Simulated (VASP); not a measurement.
**Sn2Ir: single point with PBE**

Sn2Ir:

```
CELL_PARAMETERS angstrom
0.00000 3.18352 3.18352
3.18352 0.00000 3.18352
3.18352 3.18352 0.00000
ATOMIC_POSITIONS crystal
Sn 0.75000 0.75000 0.75000
Sn 0.25000 0.25000 0.25000
Ir 0.00000 0.00000 0.00000
```

The cell comes from a database or a generator and needn't be the stable form of this composition.

```
Program                : VASP 6.6.1
Task                   : single point
Functional             : PBE
Potentials or basis    : VASP PAW PBE potentials, release 64 (Sn_d, Ir)
Cutoff                 : 520 eV
k mesh                 : 6 × 6 × 6
Occupations            : gaussian, width 0.1 eV
Spin                   : no spin polarisation
Dipole correction      : no
Further INCAR settings : ALGO = Normal; EDIFF = 1e-07; NBANDS = 26
```

The pressure is 3.7 GPa and the band gap on the k mesh is none (metal or under the smearing width).

Levels at points of the mesh, in eV from the Fermi level:
```
           k point  band 17  band 18  band 19  band 20  band 21  band 22
(0.00, 0.00, 0.00)    -2.14     3.55     3.55     3.55     3.86     3.86
(0.50, 0.00, 0.00)    -2.06    -0.06    -0.06     1.31     2.50     4.10
(0.50, 0.50, 0.00)    -2.47    -2.18    -1.97     1.23     3.34     8.08
```

It took 17 s on 1 thread of Intel(R) Xeon(R) 6975P-C (Granite Rapids) (shared host), peak memory 0.21 GiB.

Spin-orbit coupling is left out, which matters for the levels of Ir.
